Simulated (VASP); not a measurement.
Wanted: the native input for a VASP 6.6.1 run.

| Quantity | Value |
| --- | --- |
| Task | relaxation of cell and atoms |
| Functional | PBEsol |
| Potentials or basis | VASP PAW PBE potentials, release 64 (Li_sv, Pt) |
| Cutoff | 600 eV |
| k mesh | 12 × 12 × 16 |
| Occupations | gaussian, width 0.1 eV |
| Spin | no spin polarisation |
| Dipole correction | no |
| Further INCAR settings | ALGO = Fast; EDIFF = 1e-06; IBRION = 2; EDIFFG = -0.002; NSW = 100; ISIF = 3 |

The structure of Li2Pt (e600) lies in POSCAR:

```
Li2Pt
1.0
    4.1860000000      0.0000000000      0.0000000000
   -2.0930000000      3.6251823402      0.0000000000
    0.0000000000      0.0000000000      2.6610000000
Li Pt
2 1
Direct
    0.3333333333      0.6666666667      0.5000000000
    0.6666666667      0.3333333333      0.5000000000
    0.0000000000      0.0000000000      0.0000000000
```

The input as run:

INCAR

```
ALGO = Fast ; EDIFF = 1E-6
EDIFFG = -0.002 ; ENCUT = 600
GGA = PS ; IBRION = 2
ISIF = 3 ; ISMEAR = 0
LASPH = T ; LCHARG = F
LREAL = F ; LWAVE = F
NELM = 100 ; NSW = 100
PREC = Accurate ; SIGMA = 0.1
```

KPOINTS

```
k-points
0
Gamma
  12 12 16
```

Potentials or basis: VASP PAW PBE potentials, release 64 (Li_sv, Pt).

Command:

```sh
$ cat potpaw_PBE.64/Li_sv/POTCAR potpaw_PBE.64/Pt/POTCAR > POTCAR
$ mpirun -np 1 vasp_std > vasp.out
```

It gave:

The relaxed volume is 13.18 Å³/atom and the relaxed cell is a = 4.165 Å, b = 4.165 Å, c = 2.631 Å, α = 90.00°, β = 90.00°, γ = 120.00°. The space group after relaxing (to 0.05 Å) is P6/mmm (No. 191). The energy gained by relaxing is 2.0 meV/atom. The ionic steps are 7, the pressure after relaxing is 0.0 GPa and the band gap on the k mesh is none (metal or under the smearing width).

Caveat: the cutoff is under 1.25 times the usual one of these potentials, so pressure, stress and relaxed cells hold a basis-set (Pulay) error; the PAW data sets were made with another functional, which shifts forces and pressure a little.

Run time: 3.6 min on 1 thread of AMD EPYC 9R45 96-Core Processor (Zen 5), with other jobs on the host, peak memory 0.24 GiB.
